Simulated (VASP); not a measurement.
# TiIN (Pmmn) in VASP: a series of runs, part 2 of 2

VASP 6.6.1. The steps go on from the part before.

## (4) Single point, PBEsol

This run uses another cell than the first one, of 20.71 Å³/atom.

INCAR reads:

```
SYSTEM = TiIN
PREC = Accurate
ENCUT = 520
EDIFF = 1E-7
ISMEAR = -1
SIGMA = 0.01
LREAL = .False.
LASPH = .True.
NELM = 80
ALGO = Normal
ISIF = 2
LWAVE = .False.
LCHARG = .False.
GGA = PS
NBANDS = 33
```

KPOINTS reads:

```
regular mesh
0
Gamma
  6 6 2
  0 0 0
```

POSCAR reads:

```
TiIN
1.0
    3.4896918283      0.0000000000      0.0000000000
    0.0000000000      3.9392346348      0.0000000000
    0.0000000000      0.0000000000      9.0384176847
Ti I N
2 2 2
Direct
    0.0000000000      0.5000000000      0.0740046932
    0.5000000000      0.0000000000      0.9259953068
    0.5000000000      0.5000000000      0.3165921257
    0.0000000000      0.0000000000      0.6834078743
    0.5000000000      0.5000000000      0.9634192230
    0.0000000000      0.0000000000      0.0365807770
```

Potentials or basis: VASP PAW PBE potentials, release 64 (Ti_sv, I, N).

Run with:

```
$ cat potpaw_PBE.64/Ti_sv/POTCAR potpaw_PBE.64/I/POTCAR potpaw_PBE.64/N/POTCAR > POTCAR
$ mpirun -np 1 vasp_std > vasp.out
```

OUTCAR:

```text
SYSTEM = TiIN
   PREC = Accurate
   ENCUT = 520
   EDIFF = 1E-7
   ISMEAR = -1
   LREAL = .False.
   LASPH = .True.
   NELM = 80
   ISIF = 2
   GGA = PS

 ion  position               nearest neighbor table
   1  0.000  0.500  0.074-   6 2.00   6 2.00   5 2.01   5 2.01   3 2.80   3 2.80
   2  0.500  0.000  0.926-   5 2.00   5 2.00   6 2.01   6 2.01   4 2.80   4 2.80
   3  0.500  0.500  0.317-   1 2.80   1 2.80
   4  0.000  0.000  0.683-   2 2.80   2 2.80
   5  0.500  0.500  0.963-   2 2.00   2 2.00   1 2.01   1 2.01
   6  0.000  0.000  0.037-   1 2.00   1 2.00   2 2.01   2 2.01

  LATTYP: Found a simple orthorhombic cell.
 ALAT       =     3.4896918283
 B/A-ratio  =     1.1288202021
 C/A-ratio  =     2.5900331976

  Lattice vectors:

 A1 = (   3.4896918283,   0.0000000000,   0.0000000000)
 A2 = (   0.0000000000,   3.9392346348,   0.0000000000)
 A3 = (   0.0000000000,   0.0000000000,   9.0384176847)

Analysis of symmetry for initial positions (statically):
=====================================================================
 Subroutine PRICEL returns:
 Original cell was already a primitive cell.

 Routine SETGRP: Setting up the symmetry group for a
 simple orthorhombic supercell.

 Subroutine GETGRP returns: Found  8 space group operations
 (whereof  4 operations were pure point group operations)
 out of a pool of  8 trial point group operations.

The static configuration has the point symmetry C_2v.
 The point group associated with its full space group is D_2h.

Analysis of symmetry for dynamics (positions and initial velocities):
=====================================================================
 Subroutine PRICEL returns:
 Original cell was already a primitive cell.

 Routine SETGRP: Setting up the symmetry group for a
 simple orthorhombic supercell.

 Subroutine GETGRP returns: Found  8 space group operations
 (whereof  4 operations were pure point group operations)
 out of a pool of  8 trial point group operations.

The dynamic configuration has the point symmetry C_2v.
 The point group associated with its full space group is D_2h.

 Subroutine INISYM returns: Found  8 space group operations
 (whereof  4 operations are pure point group operations),
 and found     1 'primitive' translations

----------------------------------------------------------------------------------------

                                     Primitive cell

  volume of cell :     124.2486

  direct lattice vectors                    reciprocal lattice vectors
     3.489691828  0.000000000  0.000000000     0.286558255  0.000000000  0.000000000
     0.000000000  3.939234635  0.000000000     0.000000000  0.253856420  0.000000000
     0.000000000  0.000000000  9.038417685     0.000000000  0.000000000  0.110638835

  length of vectors
     3.489691828  3.939234635  9.038417685     0.286558255  0.253856420  0.110638835

  position of ions in fractional coordinates (direct lattice)
     0.000000000  0.500000000  0.074004693
     0.500000000  0.000000000  0.925995307
     0.500000000  0.500000000  0.316592126
     0.000000000  0.000000000  0.683407874
     0.500000000  0.500000000  0.963419223
     0.000000000  0.000000000  0.036580777
[... 33 lines left out ...]

 Found     32 irreducible k-points:

 Following reciprocal coordinates:
            Coordinates               Weight
  0.000000  0.000000  0.000000      1.000000
  0.166667  0.000000  0.000000      2.000000
  0.333333  0.000000  0.000000      2.000000
  0.500000  0.000000  0.000000      1.000000
  0.000000  0.166667  0.000000      2.000000
  0.166667  0.166667  0.000000      4.000000
[... 16 lines left out ...]
  0.333333  0.166667  0.500000      4.000000
  0.500000  0.166667  0.500000      2.000000
 [... further k-points ...]
   k-points           NKPTS =     32   k-points in BZ     NKDIM =     32   number of bands    NBANDS=     33
   number of dos      NEDOS =    301   number of ions     NIONS =      6
   total plane-waves  NPLWV =  58800
   dimension x,y,z NGX =    28 NGY =   30 NGZ =   70
   dimension x,y,z NGXF=    56 NGYF=   60 NGZF=  140
   ions per type =               2   2   2
   NGX,Y,Z   is equivalent  to a cutoff of  13.34, 12.66, 12.88 a.u.
   NGXF,Y,Z  is equivalent  to a cutoff of  26.68, 25.32, 25.75 a.u.
 SYSTEM =  TiIN
   PREC   = accura    normal or accurate (medium, high low for compatibility)
   ISTART =      0    job   : 0-new  1-cont  2-samecut
   ICHARG =      2    charge: 1-file 2-atom 10-const
   ISPIN  =      1    spin polarized calculation?
   LNONCOLLINEAR =      F non collinear calculations
   LSORBIT =      F    spin-orbit coupling
   LASPH  =      T    aspherical Exc in radial PAW
   ENCUT  =  520.0 eV  38.22 Ry    6.18 a.u.   6.49  7.32 16.81*2*pi/ulx,y,z
   NELM   =     80;   NELMIN=  2; NELMDL= -5     # of ELM steps
   EDIFF  = 0.1E-06   stopping-criterion for ELM
   LREAL  =      F    real-space projection
   EDIFFG = 0.1E-05   stopping-criterion for IOM
   NSW    =      0    number of steps for IOM
   IBRION =     -1    ionic relax: 0-MD 1-quasi-New 2-CG
   NFREE  =      0    steps in history (QN), initial steepest desc. (CG)
   ISIF   =      2    stress and relaxation
   ISYM   =      2    0-nonsym 1-usesym 2-fastsym
   POTIM  = 0.5000    time-step for ionic-motion
   TEBEG  =    0.0;   TEEND  =   0.0 temperature during run
   PSTRESS=    0.0 pullay stress
   NELECT =      48.0000    total number of electrons
   NUPDOWN=      -1.0000    fix difference up-down
   EMIN   =  10.00;   EMAX   =-10.00  energy-range for DOS
   EFERMI =   0.00;   METHOD = LEGACY
   ISMEAR =    -1;   SIGMA  =   0.01  broadening in eV -4-tet -1-fermi 0-gaus
   EFERMI_NEDOS =   21; number of points for ismear=-14 and -15
   IALGO  =     38    algorithm
   IMIX   =      4    mixing-type and parameters
     AMIX     =   0.40;   BMIX     =  1.00
     AMIX_MAG =   1.60;   BMIX_MAG =  1.00
  volume/ion in A,a.u.               =      20.71       139.75
  Fermi-wavevector in a.u.,A,eV,Ry     =   1.192316  2.253151 19.342288  1.421618
  Thomas-Fermi vector in A             =   2.328357
   LORBIT       =      0    0 simple, 1 ext, 2 COOP (PROOUT), +10 PAW based schemes
   GGA     = PS    functional components
   LHFCALC =     F    Hartree Fock is set to
   AEXX    =    0.0000 exact exchange contribution
   IVDW    =     0    specifies the selected vdW correction
   LEPSILON=     F    determine dielectric tensor
   LRPA    =     F    only Hartree local field effects (RPA)
 non-spin polarized calculation
  energy-cutoff  :      520.00
  volume of cell :      124.25
 maximum number of plane-waves:      3376
 NGX is ok and might be reduce to    28
   NGX = 13   NGY = 15   NGZ = 33

 number of electron      47.9999983 magnetization

 Free energy of the ion-electron system (eV)
  ---------------------------------------------------
  ext. energy  EPLUGINS =         0.00000000
  ---------------------------------------------------
  free energy    TOTEN  =       -44.84499206 eV

  energy without entropy =      -44.84496696  energy(sigma->0) =      -44.84497951

 E-fermi :   5.0424     XC(G=0):  -9.8139

 val. band max:        4.9827619581   @ k =   0.0000   0.0000   0.0000
 cond. band min:       5.0923562763   @ k =   0.0000   0.0000   0.5000
 fundamental gap:      0.1095943182
 Fermi energy:         5.0424204006

 k-point     1 :       0.0000    0.0000    0.0000
  band No.  band energies     occupation
      1     -52.1068      2.00000
      2     -52.0248      2.00000
      3     -28.5709      2.00000
      4     -28.5707      2.00000
      5     -28.4650      2.00000
      6     -28.4603      2.00000
[... 853 lines left out ...]
     32       8.0421      0.00000
     33       9.4596      0.00000

 [... further k-points ...]

------------------------ aborting loop because EDIFF is reached ----------------------------------------

  FORCE on cell =-STRESS in cart. coord.  units (eV):
  Direction    XX          YY          ZZ          XY          YZ          ZX
  --------------------------------------------------------------------------------------
  -------------------------------------------------------------------------------------
  Total        0.1147119      0.1903584      0.0783279      0.0000000      0.0000000      0.0000000
  in kB        1.4792024      2.4546603      1.0100328      0.0000000      0.0000000      0.0000000
  external PRESSURE =       1.6479652 kB  Pullay stress =       0.0000000 kB

 VOLUME and BASIS-vectors are now :
 -----------------------------------------------------------------------------
  energy-cutoff  :      520.00
  volume of cell :      124.25
      direct lattice vectors                 reciprocal lattice vectors
     3.489691828  0.000000000  0.000000000     0.286558255  0.000000000  0.000000000
     0.000000000  3.939234635  0.000000000     0.000000000  0.253856420  0.000000000
     0.000000000  0.000000000  9.038417685     0.000000000  0.000000000  0.110638835

 POSITION                                       TOTAL-FORCE (eV/Angst)
 -----------------------------------------------------------------------------------
      0.00000      1.96962      0.66889         0.000000      0.000000      0.027159
      1.74485      0.00000      8.36953         0.000000      0.000000     -0.027159
      1.74485      1.96962      2.86149         0.000000      0.000000      0.004023
      0.00000      0.00000      6.17693         0.000000      0.000000     -0.004023
      1.74485      1.96962      8.70779         0.000000      0.000000     -0.013498
      0.00000      0.00000      0.33063         0.000000      0.000000      0.013498
 -----------------------------------------------------------------------------------
    total drift:                                0.000000     -0.000000      0.000000

  FREE ENERGIE OF THE ION-ELECTRON SYSTEM (eV)
  ---------------------------------------------------
  free  energy   TOTEN  =       -44.8449920554 eV

  energy  without entropy=      -44.8449669594  energy(sigma->0) =      -44.84497951
```

It took 92 s on 1 thread of Intel Xeon 6975P-C (Granite Rapids), shared host; peak memory 0.29 GiB.

Results:

```yaml
Free_energy: -44.8450 eV
Pressure: 0.2 GPa
Largest_force: 0.027 eV/Å
Band_gap_on_the_k_mesh: 0.11 eV
```

Forces in eV/Å, atoms in the order of the input:
```
Ti   0.000  0.000  0.027
Ti   0.000  0.000 -0.027
I    0.000  0.000  0.004
I    0.000  0.000 -0.004
N    0.000  0.000 -0.013
N    0.000  0.000  0.013
```

Stress tensor (GPa, compression positive):
```
0.15 0.00 0.00
0.00 0.25 0.00
0.00 0.00 0.10
```

Levels at points of the mesh, in eV from the valence-band top:
| k point | band 20 | band 21 | band 22 | band 23 | band 24 | band 25 | band 26 | band 27 | band 28 | band 29 |
| --- | --- | --- | --- | --- | --- | --- | --- | --- | --- | --- |
| (0.00, 0.00, 0.00) | -1.20 | -1.09 | -0.41 | -0.36 | 0.00 | 0.32 | 1.80 | 1.96 | 2.38 | 2.50 |
| (0.50, 0.00, 0.00) | -2.33 | -1.55 | -1.55 | -0.15 | -0.15 | 1.63 | 1.63 | 1.72 | 1.72 | 2.44 |
| (0.00, 0.50, 0.00) | -2.56 | -2.27 | -2.27 | -0.04 | -0.04 | 1.51 | 1.51 | 2.25 | 2.25 | 3.12 |
| (0.50, 0.50, 0.00) | -3.21 | -2.04 | -2.04 | -1.90 | -1.90 | 1.25 | 1.25 | 2.36 | 2.36 | 2.97 |
| (0.00, 0.00, 0.50) | -1.34 | -0.91 | -0.41 | -0.19 | 0.00 | 0.11 | 1.66 | 2.06 | 2.38 | 2.49 |
| (0.50, 0.00, 0.50) | -2.49 | -1.41 | -1.41 | -0.15 | -0.15 | 1.41 | 1.41 | 1.72 | 1.72 | 2.44 |
| (0.00, 0.50, 0.50) | -3.34 | -1.54 | -1.54 | -0.04 | -0.04 | 1.55 | 1.55 | 2.25 | 2.25 | 2.89 |
| (0.50, 0.50, 0.50) | -3.17 | -1.98 | -1.98 | -1.97 | -1.97 | 1.34 | 1.34 | 2.33 | 2.33 | 3.02 |

Caveat: semilocal functionals underestimate gaps, and a narrow one can read as zero; the PAW data sets were made with another functional, which shifts forces and pressure a little; spin-orbit coupling is left out, which moves the levels of the heavy elements; this functional lacks dispersion, which binds layers or chains, so the pressure and a relaxed spacing across them are unreliable. A k mesh can miss the band edges.

## (5) Relaxation of cell and atoms, LDA

This run uses another cell than the first one, of 20.68 Å³/atom.

INCAR reads:

```
  ALGO = Normal
  EDIFF = 1E-6
  EDIFFG = -0.01
  ENCUT = 600
  IBRION = 2
  ISIF = 3
  ISMEAR = -1
  LASPH = True
  LCHARG = False
  LREAL = False
  LWAVE = False
  NELM = 80
  NSW = 80
  PREC = Accurate
  SIGMA = 0.01
```

KPOINTS reads:

```
k-points
0
Gamma
  6 6 2
```

POSCAR reads:

```
TiIN
1.0
    3.5150000000      0.0000000000      0.0000000000
    0.0000000000      3.9410000000      0.0000000000
    0.0000000000      0.0000000000      8.9550000000
Ti I N
2 2 2
Direct
    0.0000000000      0.5000000000      0.0800000000
    0.5000000000      0.0000000000      0.9200000000
    0.5000000000      0.5000000000      0.3150000000
    0.0000000000      0.0000000000      0.6850000000
    0.5000000000      0.5000000000      0.9700000000
    0.0000000000      0.0000000000      0.0300000000
```

Potentials or basis: VASP PAW LDA potentials, release 64 (Ti_sv, I, N).

Run with:

```
$ cat potpaw_LDA.64/Ti_sv/POTCAR potpaw_LDA.64/I/POTCAR potpaw_LDA.64/N/POTCAR > POTCAR
$ mpirun -np 1 vasp_std > vasp.out
```

OUTCAR:

```text
EDIFF = 1E-6
   EDIFFG = -0.01
   ENCUT = 600
   IBRION = 2
   ISIF = 3
   ISMEAR = -1
   LASPH = True
   LREAL = False
   NELM = 80
   NSW = 80
   PREC = Accurate

 ion  position               nearest neighbor table
   1  0.000  0.500  0.080-   5 2.01   5 2.01   6 2.02   6 2.02   3 2.74   3 2.74
   2  0.500  0.000  0.920-   6 2.01   6 2.01   5 2.02   5 2.02   4 2.74   4 2.74
   3  0.500  0.500  0.315-   1 2.74   1 2.74
   4  0.000  0.000  0.685-   2 2.74   2 2.74
   5  0.500  0.500  0.970-   1 2.01   1 2.01   2 2.02   2 2.02
   6  0.000  0.000  0.030-   2 2.01   2 2.01   1 2.02   1 2.02

  LATTYP: Found a simple orthorhombic cell.
 ALAT       =     3.5150000000
 B/A-ratio  =     1.1211948791
 C/A-ratio  =     2.5476529161

  Lattice vectors:

 A1 = (   3.5150000000,   0.0000000000,   0.0000000000)
 A2 = (   0.0000000000,   3.9410000000,   0.0000000000)
 A3 = (   0.0000000000,   0.0000000000,   8.9550000000)

Analysis of symmetry for initial positions (statically):
=====================================================================
[... 1056 lines left out ...]

 number of electron      48.0000000 magnetization

------------------------ aborting loop because EDIFF is reached ----------------------------------------
[... 75 lines left out ...]
--------------------------------------- Ionic step       25  -------------------------------------------

 number of electron      48.0000000 magnetization

 Free energy of the ion-electron system (eV)
  ---------------------------------------------------
  ext. energy  EPLUGINS =         0.00000000
  ---------------------------------------------------
  free energy    TOTEN  =       -46.98114289 eV

  energy without entropy =      -46.98092712  energy(sigma->0) =      -46.98103501

 E-fermi :   5.4828     XC(G=0): -10.2464

 val. band max:        5.4527969664   @ k =   0.0000   0.3333   0.0000
 cond. band min:       5.5044448453   @ k =   0.0000   0.0000   0.5000
 fundamental gap:      0.0516478789
 Fermi energy:         5.4827989168

 k-point     1 :       0.0000    0.0000    0.0000
  band No.  band energies     occupation
      1     -51.1222      2.00000
      2     -51.0294      2.00000
      3     -27.8981      2.00000
      4     -27.8758      2.00000
      5     -27.7850      2.00000
      6     -27.7550      2.00000
[... 768 lines left out ...]
  FREE ENERGIE OF THE ION-ELECTRON SYSTEM (eV)
  ---------------------------------------------------
  free  energy   TOTEN  =       -46.9811428938 eV

  energy  without entropy=      -46.9809271198  energy(sigma->0) =      -46.98103501

 reached required accuracy - stopping structural energy minimisation
```

OSZICAR:

```text
N       E                     dE             d eps       ncg     rms          rms(c)
DAV:   1     0.576983611860E+03    0.57698E+03   -0.24625E+04  1792   0.190E+03
DAV:   2     0.444884542202E+02   -0.53250E+03   -0.51914E+03  1844   0.519E+02
DAV:   3    -0.529766305698E+02   -0.97465E+02   -0.94058E+02  3208   0.175E+02
[... 237 lines left out ...]
DAV:   1    -0.469811212629E+02    0.43751E-05   -0.41989E-03  2192   0.103E+00    0.375E-02
DAV:   2    -0.469811553559E+02   -0.34093E-04   -0.62186E-04  1800   0.215E-01    0.227E-02
DAV:   3    -0.469811462270E+02    0.91289E-05   -0.41435E-05  2692   0.513E-02    0.132E-02
DAV:   4    -0.469811430571E+02    0.31699E-05   -0.98326E-06  2572   0.294E-02    0.493E-03
DAV:   5    -0.469811428938E+02    0.16337E-06   -0.14726E-06  1320   0.103E-02
  25 F= -.46981143E+02 E0= -.46981035E+02  d E =-.179640E-04
```

Wall time 15 min (1 thread of Intel Xeon 6975P-C (Granite Rapids), shared host); peak memory 0.31 GiB.

What came out:

```
Free energy                           : -46.9811 eV
Relaxed volume                        : 19.71 Å³/atom
Relaxed cell                          : a = 3.464 Å, b = 3.912 Å, c = 8.730 Å, α = 90.00°, β = 90.00°, γ = 90.00°
Space group after relaxing (to 0.1 Å) : Pmmn (No. 59)
Energy gained by relaxing             : 18.3 meV/atom
Ionic steps                           : 25
Pressure after relaxing               : 0.0 GPa
Largest force after relaxing          : 0.005 eV/Å
Band gap on the k mesh                : 0.05 eV (least direct gap 0.10 eV)
```

Forces on the atoms (eV/Å):
```
Ti   0.000  0.000 -0.003
Ti   0.000  0.000  0.003
I    0.000  0.000 -0.001
I    0.000  0.000  0.001
N    0.000  0.000 -0.005
N    0.000  0.000  0.005
```

The path:
| step | energy change (eV) | largest force (eV/Å) | pressure (GPa) | volume (Å³) |
| --- | --- | --- | --- | --- |
| 1 | 0.0000 | 1.0182 | -2.39 | 124.05 |
| 2 | -0.0274 | 0.6336 | 3.61 | 118.56 |
| 3 | -0.0809 | 0.2572 | 0.66 | 120.97 |
| 4 | -0.0896 | 0.1354 | -0.46 | 122.03 |
| 5 | -0.0896 | 0.1316 | -0.48 | 122.07 |
| 6 | -0.0964 | 0.1286 | -0.30 | 121.63 |
| 7 | -0.1005 | 0.1346 | 0.04 | 120.94 |
| 8 | -0.1049 | 0.0431 | -0.28 | 120.64 |
| 9 | -0.1050 | 0.0537 | -0.31 | 120.60 |
| 10 | -0.1057 | 0.0805 | 0.27 | 119.74 |
| 11 | -0.1059 | 0.0716 | 0.08 | 120.03 |
| 12 | -0.1066 | 0.0512 | -0.04 | 119.99 |
| 13 | -0.1071 | 0.0485 | -0.19 | 119.93 |
| 14 | -0.1068 | 0.0722 | -0.47 | 119.82 |
| 15 | -0.1072 | 0.0566 | -0.26 | 119.89 |
| 16 | -0.1075 | 0.0509 | -0.27 | 119.81 |
| 17 | -0.1082 | 0.0464 | -0.21 | 119.57 |
| 18 | -0.1092 | 0.0560 | -0.11 | 119.09 |
| 19 | -0.1092 | 0.0745 | 0.14 | 118.13 |
| 20 | -0.1096 | 0.0660 | 0.05 | 118.58 |
| 21 | -0.1098 | 0.0386 | -0.04 | 118.55 |
| 22 | -0.1099 | 0.0126 | -0.14 | 118.50 |
| 23 | -0.1101 | 0.0147 | -0.01 | 118.29 |
| 24 | -0.1101 | 0.0148 | 0.00 | 118.27 |
| 25 | -0.1101 | 0.0046 | 0.01 | 118.29 |

Final structure:
```
Ti I N
1.0
     3.46373    0.00000    0.00000
     0.00000    3.91174    0.00000
     0.00000    0.00000    8.73019
Ti I N
2 2 2
Direct
  0.00000 0.50000 0.07630
  0.50000 0.00000 0.92370
  0.50000 0.50000 0.32520
  0.00000 0.00000 0.67480
  0.50000 0.50000 0.96220
  0.00000 0.00000 0.03780
```

Caveat: semilocal functionals underestimate gaps, and a narrow one can read as zero; spin-orbit coupling is left out, which moves the levels of the heavy elements.

## (6) The runs side by side

| task | level | potentials or basis | cell | cutoff (eV) | gap on the mesh (eV) | pressure (GPa) | largest force (eV/Å) |
| --- | --- | --- | --- | --- | --- | --- | --- |
| single point | LDA | VASP PAW LDA potentials, release 64 (Ti_sv, I, N) | a = 3.461, b = 3.907, c = 8.752 Å, 6 atoms, atomic positions A | 520 | 0.06 | 0.3 | 0.06 |
| single point | BLYP+D3(BJ) | VASP PAW PBE potentials, release 64 (Ti_sv, I, N) | a = 3.519, b = 3.926, c = 8.774 Å, 6 atoms, atomic positions B | 520 | none | 0.3 | 0.04 |
| single point | PBEsol | VASP PAW PBE potentials, release 64 (Ti_sv, I, N) | a = 3.490, b = 3.939, c = 9.038 Å, 6 atoms, atomic positions C | 520 | 0.11 | 0.2 | 0.03 |
| relaxation of cell and atoms | LDA | VASP PAW LDA potentials, release 64 (Ti_sv, I, N) | relaxed from a = 3.515, b = 3.941, c = 8.955 Å, 6 atoms, atomic positions D | 600 | 0.05 | 0.0 | - |

Alike in all rows: no spin polarisation; k mesh 6 × 6 × 2; smearing fermi-dirac 0.01 eV.

Caveats: spin-orbit coupling is left out, which moves the levels of the heavy elements; semilocal functionals underestimate gaps, and a narrow one can read as zero (at least some runs); the PAW data sets were made with another functional, which shifts forces and pressure a little (at least some runs); this functional lacks dispersion, which binds layers or chains, so the pressure and a relaxed spacing across them are unreliable (at least some runs).

Total energies depend on the potentials used, so only differences within one code and one set of settings carry meaning.
